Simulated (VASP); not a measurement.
A run of VASP 6.6.1:

INCAR

```
  PREC = Accurate
  ENCUT = 520
  EDIFF = 1E-6
  ISMEAR = 0
  SIGMA = 0.02
  LREAL = F
  LASPH = T
  NELM = 60
  ALGO = Fast
  ISIF = 2
  LWAVE = F
  LCHARG = T
  GGA = PE
  LELF = T
```

Contents of KPOINTS:

```
Automatic mesh
0
Gamma
  5 5 3
```

File POSCAR:

```
SiF4
1.0
   -2.7050000000      2.7050000000      2.7050000000
    2.7050000000     -2.7050000000      2.7050000000
    5.4100000000      5.4100000000      0.0000000000
Si F
2 8
Direct
    0.9240857800      0.0007342500      0.9763758400
    0.4240857800      0.5007342500      0.4763758400
    0.1909785500      0.1718164400      0.1779060400
    0.6909785500      0.6718164400      0.6779060400
    0.6749785500      0.9998164400      0.0059060400
    0.1749785500      0.4998164400      0.5059060400
    0.6909785500      0.6718164400      0.3339060400
    0.1909785500      0.1718164400      0.8339060400
    0.0189785500      0.6558164400      0.0059060400
    0.5189785500      0.1558164400      0.5059060400
```

Potentials or basis: VASP PAW PBE potentials, release 64 (Si, F).

The run is started by

```console
$ cat potpaw_PBE.64/Si/POTCAR potpaw_PBE.64/F/POTCAR > POTCAR
$ mpirun -np 1 vasp_std > vasp.out
```

Hardware: 1 thread of AMD EPYC 9R45 96-Core Processor (Zen 5), on a shared host.

Question: How long does it take, and how much memory?

Answer: It took 2.9 min on 1 thread of AMD EPYC 9R45 96-Core Processor (Zen 5) (shared host), peak memory 0.32 GiB. Counts: scf iterations 16, k points 38.
